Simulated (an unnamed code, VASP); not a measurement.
# Cross-check of ZrSe2 between VASP and the unnamed code, part 2 of 3

Aim: how closely do two programs agree when they are given the same cell, functional and k mesh?

VASP 6.6.1 and the unnamed code.

So far: The structure; VASP: band structure, HSE06.

## 3. The unnamed code: band structure, HSE06

Level of this step: the unnamed code beside VASP: Kohn-Sham DFT, plane waves, HSE06 (unnamed code).

The unnamed code runs on its default PAW (the set named soft_2) files.

The same cell, functional, mesh and smearing now go to the unnamed code, which takes its cutoff from its data sets.

Input file input.yaml:

```yaml
crystal:
  lattice:
    - [3.8111525102, 0.0, 0.0]
    - [-1.9055762551, 3.3005548915, 0.0]
    - [0.0, 0.0, 6.39990689]
  atoms:
    - { symbol: Zr, position: [0.0, 0.0, 0.0] }
    - { symbol: Se, position: [0.66666667, 0.33333333, 0.75588241] }
    - { symbol: Se, position: [0.33333333, 0.66666667, 0.24411759] }
hamiltonian:
  xc: { exchange: pbe, correlation: pbe, exx: { coeff: 0.25, omega: 0.2 } }
  pseudopotentials: { kind: paw }
kpoints:
  mp_grid: { grid: [4, 4, 2] }
  band_path:
    path:
      - [0.0, 0.0, 0.0]
      - [0.4, 0.0, 0.0]
      - [0.4, 0.2, 0.0]
      - [0.2, 0.2, 0.0]
      - [0.0, 0.0, 0.1]
      - [0.0, 0.0, 0.5]
      - [0.4, 0.0, 0.5]
      - [0.5, 0.0, 0.5]
      - [0.4, 0.2, 0.5]
      - [0.2, 0.2, 0.5]
      - [0.5, 0.0, 0.4]
      - [0.33333, 0.33333, 0.0]
      - [0.33333, 0.33333, 0.5]
    npoints: 1
scf:
  occupations: { method: gaussian, width: 0.02 }
  n_extra_bands: 7
output:
  forces: true
  stress: true
  eigenvalues: true
```

Started as:

```sh
$ dft run input.yaml --threads 4 --pin off --max-ram 9216MiB --backend cpu --events-out ev --progress --plain --runs-dir out
```

Numbers of over 12 decimals in the logs are rounded to 6 here.

Output:

```text
Warning: output.stress: scf.convergence.dr2_threshold = 1e-7 eV (the SCF's general default) is looser than the 3e-10 eV advised for a printed stress (1e-10 eV for each atom of the cell: 3). What an SCF threshold leaves in a stress goes as its square root, and in the free energy as the threshold itself, and one threshold admits the most on a small cell: [figures from the program's tests cut] Set scf.convergence.dr2_threshold to 3e-10 eV or tighter. The threshold is an SCF's pass mark: one that does not reach it within its budget of iterations ends unconverged, or closes short of it on a stop that the run arms, and scf.convergence.dr2_threshold's page says what that costs each kind of run
Warning: output.stress: scf.exx.energy_threshold = 1e-6 eV is looser than the 3e-8 eV advised for a stress under a hybrid functional (1e-8 eV for each atom of the cell: 3). Every SCF of the exchange loop can meet its threshold on dr2 while the loop round them stops early: no threshold on dr2 bounds what that leaves in the stress. Set scf.exx.energy_threshold to 3e-8 eV or tighter. The threshold is the loop's pass mark: a loop that does not reach it within its budget of cycles ends unconverged, and scf.exx.energy_threshold's page has the law
scf.n_extra_bands = 7 over 22 filled bands (N_el = 44.0): the run solves 29 bands
Engine: dft, x86_64-unknown-linux-gnu
Pseudopotentials: kind: paw
Pseudopotential: Zr, paw, valence charge 12, recommended cutoff 420 eV (normal), Zr.paw
Pseudopotential: Se, paw, valence charge 16, recommended cutoff 420 eV (normal), Se.paw
Functional definition: unnamed
  parameter a_1 = 0.25
  parameter omega_1 = 0.2/angstrom
  exchange = pbe_x + (-a_1)*pbe_x_sr(omega_1) + a_1*exact_x_sr(omega_1)
  correlation = pbe_c
Crystal: 3 atoms, lattice volume = 80.504 Å³
Basis set: ecut = 420 eV, 1581 PW (Γ), exchange–correlation on 54×54×90 points (8 copies of the dense FFT grid, shifted against one another)
Bands: 29, of which v1, the nominal top of the filled ones, is band 22 counted from 1 (21 counted from 0)
Symmetry: 12 space group operations
Space group: P-3m1 (ITA 164), of the structure as read, at distance tolerance 4.3e-5 Å
k-points: 8 of 32
Non-local potential: Zr, projectors of the file, l = 0: 3, l = 1: 2, l = 2: 2, l = 3: 2
Non-local potential: Se, projectors of the file, l = 0: 2, l = 1: 2, l = 2: 3, l = 3: 1
PAW form: soft (Blöchl's): semilocal exchange-correlation on the pseudo side does not see the compensation charge
PAW frozen core: Zr, regenerated for the run's functional, and the local potential with it (the file was generated under x = pbe(κ = 0.804, μ = 0.219515), c = pbe(β = 0.066725))
PAW frozen core: Se, regenerated for the run's functional, and the local potential with it (the file was generated under x = pbe(κ = 0.804, μ = 0.219515), c = pbe(β = 0.066725))
PAW one-centre angular grid: Zr, 590 points (default); XC on 64 Gauss nodes
PAW one-centre angular grid: Se, 590 points (default); XC on 64 Gauss nodes
Initial density: superposition of atomic densities (neutral atoms: chi_scale 0, normalization atom), corrected by the library's trained network
Initial wavefunctions: pseudopotential atomic-orbital guess
Functional: x = pbe(κ = 0.804, μ = 0.219515), c = pbe(β = 0.066725), warm-up for x = pbe(κ = 0.804, μ = 0.219515) + 0.25 (exact − pbe) at short range (hse, ω = 0.2 Å⁻¹), c = pbe(β = 0.066725)
SCF iter   1: F=—  HF=-15125.958045 eV  |F-HF|=—  |Δ(HF+E_count)|=         —  Δρ=2.67e-3  dr2=1.25e-2  ethr=1.77e-3  ⟨swp⟩=7.1  Hψ=887  notcnv=0
preconditioner: auto → none  [insulator: Δε(μ)=0.453 eV  Ē_g=8.920 eV  σ=0.020 eV  W_gap=1.00  n_scr=22 (ndim 8)  ℏωp=16.6 eV  f_vac=0.100  D(μ)=0.00/eV (n_scr^D=0)]
SCF iter   2: F=—  HF=-15125.959541 eV  |F-HF|=—  |Δ(HF+E_count)|=   1.50e-3  Δρ=2.53e-3  dr2=1.83e-2  ethr=2.83e-5  ⟨swp⟩=4.2  Hψ=649  notcnv=0
iter 3 solved again at ethr=2.16e-6 eV; its pass at ethr=2.83e-5 eV (dr2=9.51e-4 eV) is discarded
SCF iter   3: F=—  HF=-15125.956455 eV  |F-HF|=—  |Δ(HF+E_count)|=   3.09e-3  Δρ=6.25e-4  dr2=9.58e-4  ethr=2.16e-6  ⟨swp⟩=2.0  Hψ=981  notcnv=0
SCF iter   4: F=—  HF=-15125.956371 eV  |F-HF|=—  |Δ(HF+E_count)|=   8.44e-5  Δρ=2.41e-4  dr2=3.80e-5  ethr=2.16e-6  ⟨swp⟩=3.0  Hψ=452  notcnv=0
SCF iter   5: F=-15125.956409 eV  HF=-15125.956407 eV  |F-HF|=1.46e-6  |Δ(HF+E_count)|=   3.60e-5  Δρ=6.15e-5  dr2=1.59e-6  ethr=8.64e-8  ⟨swp⟩=3.2  Hψ=480  notcnv=0
SCF 1 stopped early in 5 iterations: F = -15125.956409 eV  dr2 = 1.59e-6
  greatest PAW one-centre occupation: 1.000 electrons in one spin orbital (limit 2), on the Se atom at site 2 (counted from 0), in its partial waves of l = 2
Initial density: handed on by an earlier stage of this run
Initial wavefunctions: those handed on with the density
Functional: x = pbe(κ = 0.804, μ = 0.219515) + 0.25 (exact − pbe) at short range (hse, ω = 0.2 Å⁻¹), c = pbe(β = 0.066725)
[...]
SCF iter   3: F=—  HF=-15131.575478 eV  |F-HF|=—  |Δ(HF+E_count)|=   5.44e-2  Δρ=2.02e-3  dr2=4.47e-3  ethr=3.62e-8  ⟨swp⟩=6.0  Hψ=1098  notcnv=0
SCF iter   4: F=—  HF=-15131.588453 eV  |F-HF|=—  |Δ(HF+E_count)|=   1.30e-2  Δρ=1.34e-3  dr2=1.45e-3  ethr=3.62e-8  ⟨swp⟩=5.0  Hψ=885  notcnv=0
[...]
SCF iter   6: F=—  HF=-15131.588319 eV  |F-HF|=—  |Δ(HF+E_count)|=   2.23e-4  Δρ=1.44e-4  dr2=1.79e-5  ethr=3.62e-8  ⟨swp⟩=4.9  Hψ=575  notcnv=0
SCF iter   7: F=-15131.588316 eV  HF=-15131.588316 eV  |F-HF|=7.90e-8  |Δ(HF+E_count)|=   3.19e-6  Δρ=1.88e-5  dr2=3.05e-6  ethr=3.41e-8  ⟨swp⟩=3.0  Hψ=433  notcnv=0
SCF 2 stopped early in 7 iterations: F = -15131.588316 eV  dr2 = 3.05e-6
  Residual-converged pass: ⟨swp⟩=3.8  Hψ=667  notcnv=0  max |occ|·‖R‖ = 6.6e-6 eV (tolerance 6.7e-6 eV)  dr2=3.06e-6  dr2_onsite=2.17e-8  max |Δocc| = 0.0e0
hybrid outer 1: dexx = +1.576e-2 eV, tail = 1.16e-4 eV
Exchange kernel: α = 0.2500, screened, ω = 0.2000 Å⁻¹, Wigner–Seitz truncation, v(0) = 1087.9528 eV·Å³, q-mesh 4×4×2, nearest image of the exchange supercell L = 12.80 Å, pair-density grid 18×18×27, without the augmentation charges, whose exchange is taken in its separable form by FFT convolution over the k-point mesh (sized by the pseudopotential files, 24×24×45 at the most), smooth part of the exact exchange by density-matrix convolution
Frozen-core exchange: fock
SCF iter   1: F=—  HF=-15131.588647 eV  |F-HF|=—  |Δ(HF+E_count)|=         —  Δρ=5.05e-5  dr2=1.07e-6  ethr=1.32e-6  ⟨swp⟩=4.0  Hψ=486  notcnv=0
preconditioner: auto → none  [insulator: Δε(μ)=1.123 eV  Ē_g=10.283 eV  σ=0.020 eV  W_gap=1.00  n_scr=22 (ndim 8)  ℏωp=16.6 eV  f_vac=0.102  D(μ)=0.00/eV (n_scr^D=0)]
SCF iter   2: F=—  HF=-15131.588648 eV  |F-HF|=—  |Δ(HF+E_count)|=   1.36e-6  Δρ=2.61e-5  dr2=4.80e-7  ethr=2.14e-9  ⟨swp⟩=4.0  Hψ=690  notcnv=0
SCF iter   3: F=—  HF=-15131.588648 eV  |F-HF|=—  |Δ(HF+E_count)|=   8.70e-8  Δρ=1.10e-5  dr2=1.66e-7  ethr=7.98e-10  ⟨swp⟩=3.0  Hψ=423  notcnv=0
SCF iter   4: F=—  HF=-15131.588649 eV  |F-HF|=—  |Δ(HF+E_count)|=   7.37e-7  Δρ=6.53e-6  dr2=3.73e-8  ethr=8.58e-11  ⟨swp⟩=4.0  Hψ=766  notcnv=0
SCF iter   5: F=—  HF=-15131.588649 eV  |F-HF|=—  |Δ(HF+E_count)|=   9.37e-9  Δρ=1.09e-6  dr2=2.51e-9  ethr=6.85e-11  ⟨swp⟩=3.0  Hψ=439  notcnv=0
SCF iter   6: F=-15131.588649 eV  HF=-15131.588649 eV  |F-HF|=2.80e-10  |Δ(HF+E_count)|=   1.21e-8  Δρ=8.62e-7  dr2=5.24e-10  ethr=1.48e-12  ⟨swp⟩=4.1  Hψ=654  notcnv=0
SCF 3 converged in 6 iterations: F = -15131.588649 eV  dr2 = 5.24e-10
  Residual-converged pass: ⟨swp⟩=2.6  Hψ=414  notcnv=0  max |occ|·‖R‖ = 5.4e-7 eV (tolerance 5.4e-7 eV)  dr2=5.24e-10  dr2_onsite=1.40e-10  max |Δocc| = 0.0e0
hybrid outer 2: dexx = +1.019e-6 eV, tail = 3.11e-8 eV, Δε = 1.32e-3 eV (about 4.29e-5 eV left of the loop's levels), ΔF = 1.33e-2 eV/Å (tail 2.00e-3)
Exchange kernel: α = 0.2500, screened, ω = 0.2000 Å⁻¹, Wigner–Seitz truncation, v(0) = 1087.9528 eV·Å³, q-mesh 4×4×2, nearest image of the exchange supercell L = 12.80 Å, pair-density grid 18×18×27, without the augmentation charges, whose exchange is taken in its separable form by FFT convolution over the k-point mesh (sized by the pseudopotential files, 24×24×45 at the most), smooth part of the exact exchange by density-matrix convolution
Frozen-core exchange: fock
SCF iter   1: F=—  HF=-15131.588649 eV  |F-HF|=—  |Δ(HF+E_count)|=         —  Δρ=1.91e-6  dr2=1.93e-9  ethr=3.53e-10  ⟨swp⟩=5.6  Hψ=554  notcnv=0
SCF iter   2: F=-15131.588649 eV  HF=-15131.588649 eV  |F-HF|=6.00e-11  |Δ(HF+E_count)|=  9.82e-11  Δρ=4.59e-7  dr2=1.62e-10  ethr=3.10e-12  ⟨swp⟩=4.0  Hψ=643  notcnv=0
SCF 4 converged in 2 iterations: F = -15131.588649 eV  dr2 = 1.62e-10
  Residual-converged pass: ⟨swp⟩=2.8  Hψ=416  notcnv=0  max |occ|·‖R‖ = 6.2e-7 eV (tolerance 6.4e-7 eV)  dr2=1.63e-10  dr2_onsite=4.96e-11  max |Δocc| = 0.0e0
hybrid outer 3: dexx = +4.733e-10 eV, tail = 4.34e-10 eV, Δε = 4.01e-5 eV (about 8.06e-6 eV left of the loop's levels), ΔF = 8.64e-5 eV/Å (tail 2.00e-4)
NSCF: frozen V_eff on 13 k-points
hybrid SCF converged: 3 outer / 15 inner (+5 warm-up), last move |dexx| = 4.73e-10 eV, tail = 4.34e-10 eV
Stability not checked: this state was not tested for a lower state beside it, because the functional holds exact exchange (a hybrid, or Hartree-Fock), whose exchange loop this test does not read (fock_operator; see scf.lower_state_search)
Free energy (F): -15131.588649 eV
Frozen-core exchange: fock
Harris-Foulkes:  -15131.588649 eV  (|F-HF|=6.00e-11)
Internal energy: -15131.588649 eV  (E = F + TS)
E sigma→0 (E₀):  -15131.588649 eV
Fermi energy:    8.193299 eV
--- Per-component energies (eV) ---
  E_band       = -1042.621501
  E_kinetic    = 567.400580
  E_local      = -6088.230814  (includes V_loc(G=0)·N_el)
  E_nonlocal   = -1117.066695
  E_hartree    = 2870.609944
  E_xc         = -297.430347
  E_vxc        = -309.767996  (∫ρ·V_xc dr)
  E_exx        = -168.681520  (= α·E_x^exact, valence–valence)
  E_paw        = -6681.174401  (= ΣΔE_a)
  E_vpaw       = 501.187530  (= ΣTr[D̂ρ^β])
  E_aug_tail   = -0.001176  (compensation charges beyond the density's cutoff)
  E_ewald      = -4214.477804
  E_core_change = -2.536416  (= ΣΔE_core)
  E_smearing   = -0.000000  (= −TS)
  E_closure    = 0.000000  (closes the sum)
  Σ components = -15131.588649   (vs F -15131.588649, Δ=-1.82e-12)
--- Forces (eV/Å), atoms counted from 1 ---
  atom   1  Zr     0.00000000     0.00000000     0.00000000
  atom   2  Se     0.00000000     0.00000000     0.14549981
  atom   3  Se     0.00000000    -0.00000000    -0.14549981
  max |Σ_I F_I| component: 2.62e-31 eV/Å
--- Stress (GPa, compression-positive) ---
       -0.269219       0.000000       0.000000
        0.000000      -0.269219       0.000000
       -0.000000       0.000000      -0.247547
  P = ⅓ Tr σ = -0.2620 GPa (-2.620 kbar)
--- Band table (eV; the first three rows and the last of 8) ---
  k-point 0: bands = [... 18 lower, 4.7254, 7.5216, 7.6321, 7.6321, 9.5138, 9.5138, 10.0889, 12.8711, ... 3 higher]
  k-point 1: bands = [... 18 lower, 4.7603, 5.6435, 7.5089, 7.5089, 9.4938, 9.4938, 10.4746, 13.1855, ... 3 higher]
  k-point 2: bands = [... 18 lower, 4.7810, 4.9493, 6.5426, 7.0177, 9.2864, 10.6724, 10.8707, 12.6318, ... 3 higher]
  k-point 7: bands = [... 18 lower, 4.7876, 5.0431, 5.4069, 6.0110, 10.0975, 10.3777, 11.2953, 12.6038, ... 3 higher]
```

The job ended after 23 s (4 threads of Intel Xeon Platinum 8488C (Sapphire Rapids), shared host; peak memory 0.97 GiB; 81 s of CPU time).

## 4. Side by side

Known differences besides the potentials themselves: exact exchange at q = 0 is treated differently, which shows on coarse meshes; VASP keeps PBE cores, the unnamed code makes them for the functional; the data sets hold 44 valence electrons in the unnamed code (default PAW (the set named soft_2) files) and 24 in VASP; the cutoff is 420 eV in the unnamed code and 400 eV in VASP; VASP takes a coarser grid for exact exchange (PRECFOCK = Fast). Total energies have different zeros and are not compared.

Compared:

```
                     quantity  unnamed  VASP  difference
gap over the path points (eV)   1.123  1.137      -0.014
```

Forces (eV/Å; atoms numbered as in POSCAR):

```
atom       unnamed x, y, z          VASP x, y, z
 Zr1   0.000, 0.000, 0.000   0.000, 0.000, 0.000
 Se2   0.000, 0.000, 0.145   0.000, 0.000, 0.162
 Se3  0.000, 0.000, -0.145  0.000, 0.000, -0.162
```

Levels at points of the path, from each program's valence-band top (eV; 4 filled, then empty):

```
k (reciprocal lattice)                                 unnamed                                    VASP
     0.000 0.000 0.000    -2.91 -0.11 0.00 0.00 1.88 1.88 2.46    -2.90 -0.11 0.00 0.00 1.89 1.89 2.47
     0.400 0.000 0.000  -3.04 -2.68 -1.76 -1.37 1.36 3.42 3.80  -3.03 -2.67 -1.75 -1.37 1.38 3.43 3.81
     0.400 0.200 0.000  -2.87 -2.59 -2.54 -1.91 2.33 3.46 3.56  -2.86 -2.58 -2.53 -1.90 2.33 3.47 3.57
     0.200 0.200 0.000  -3.43 -2.62 -2.23 -1.07 2.22 2.99 3.75  -3.41 -2.62 -2.22 -1.06 2.23 2.99 3.76
     0.000 0.000 0.100  -2.90 -0.30 -0.01 -0.01 1.88 1.88 2.53  -2.90 -0.29 -0.01 -0.01 1.89 1.89 2.54
     0.000 0.000 0.500  -2.87 -1.99 -0.12 -0.12 1.86 1.86 2.84  -2.87 -1.98 -0.12 -0.12 1.87 1.87 2.85
     0.400 0.000 0.500  -2.79 -2.54 -1.22 -1.18 1.22 3.44 3.75  -2.79 -2.53 -1.22 -1.18 1.24 3.46 3.76
     0.500 0.000 0.500  -2.84 -2.71 -1.16 -1.15 1.12 3.49 3.86  -2.83 -2.70 -1.15 -1.14 1.14 3.50 3.87
     0.400 0.200 0.500  -2.85 -2.71 -2.24 -1.63 2.08 3.44 3.44  -2.84 -2.70 -2.24 -1.62 2.09 3.44 3.45
     0.200 0.200 0.500  -2.67 -2.28 -2.24 -1.20 2.39 2.55 3.74  -2.66 -2.28 -2.23 -1.19 2.40 2.56 3.75
```

The forces differ by 7.6 meV/Å r.m.s., which is 10.0 % of the r.m.s. force of 0.08 eV/Å (both taken over all components). Among the levels compared at these points, filled levels agree within 13 meV and empty ones within 14 meV.

## 5. The unnamed code: band structure, HSE03

The same path points are solved in both programs, so levels can be compared one by one.

input.yaml: that of step 3 with these lines changed.

```diff
@@ -10,3 +10,3 @@
 hamiltonian:
-  xc: { exchange: pbe, correlation: pbe, exx: { coeff: 0.25, omega: 0.2 } }
+  xc: { exchange: pbe, correlation: pbe, exx: { coeff: 0.25, omega: 0.3 } }
   pseudopotentials: { kind: paw }
@@ -37 +37,5 @@
   eigenvalues: true
+  write_density: true
+  write_potential: true
+  elf: true
+  volumetric_format: npy
```

Output:

```text
[...]
Crystal: 3 atoms, lattice volume = 80.504 Å³
Basis set: ecut = 420 eV, 1581 PW (Γ), exchange–correlation on 54×54×90 points (8 copies of the dense FFT grid, shifted against one another)
Bands: 29, of which v1, the nominal top of the filled ones, is band 22 counted from 1 (21 counted from 0)
Symmetry: 12 space group operations
[...]
k-points: 8 of 32
[...]
--- Band table (eV; the first three rows and the last of 8) ---
  k-point 0: bands = [... 18 lower, 4.8866, 7.6234, 7.7300, 7.7300, 9.4197, 9.4197, 9.9772, 12.7653, ... 3 higher]
  k-point 1: bands = [... 18 lower, 4.9214, 5.7782, 7.6087, 7.6087, 9.3996, 9.3996, 10.3608, 13.0735, ... 3 higher]
  k-point 2: bands = [... 18 lower, 4.9319, 5.1040, 6.6608, 7.1301, 9.1922, 10.5596, 10.7522, 12.5282, ... 3 higher]
  k-point 7: bands = [... 18 lower, 4.9424, 5.1948, 5.5511, 6.1465, 9.9912, 10.2671, 11.1742, 12.4953, ... 3 higher]
[key lines of the parts left out:]
Free energy (F): -15131.533877 eV
Fermi energy:    8.199032 eV
P = ⅓ Tr σ = -0.1320 GPa (-1.320 kbar)
```

The job ended after 24 s (4 threads; peak memory 0.97 GiB).

(Continued in part 3 of 3.)

[Lines on the potential files, build, host, timing and source positions are cut from VASP's logs without a mark.]

[Logs are printed without paths, hosts, clocks, repeated set-up lines and the standing remarks that a program may print on its own settings, such as how far it seeks lower states.]

[Hosts, paths, dates, database ids (printed as entryN), source tags and the programs' standing remarks are cut or masked in the printed files.]
